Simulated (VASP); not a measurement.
TiRe:

```
Ti Re
1.0
     3.11800    0.00000    0.00000
     0.00000    3.11800    0.00000
     0.00000    0.00000    3.11800
Ti Re
1 1
Cartesian
  1.5590 1.5590 1.5590
  0.0000 0.0000 0.0000
```

Base run:

```yaml
Program: VASP 6.6.1
Functional: PBEsol
Potentials_or_basis: VASP PAW PBE potentials, release 64 (Ti_sv, Re)
Cutoff: 520 eV
k_mesh: 7 × 7 × 7
Occupations: fermi-dirac, width 0.05 eV
Spin: no spin polarisation
```

Its results: band gap on the k mesh none (metal or under the smearing width); pressure -7.8 GPa.

Task: The run is repeated on the same cell with these changes: k mesh from 7 × 7 × 7 to 3 × 3 × 3. What comes out?

Result: Band gap on the k mesh none (metal or under the smearing width); pressure -1.9 GPa.

Caveats: some runs use coarse meshes; the PAW data sets were made with another functional, which shifts forces and pressure a little.

Timing: of two timed runs behind this (PBEsol single point; inputs of 2 atoms), the shorter needed 3.2 s of wall time and the longer 5.8 s, on one MPI rank of Intel Xeon Platinum 8488C (Sapphire Rapids). The hosts were shared with other jobs, which can slow a run.
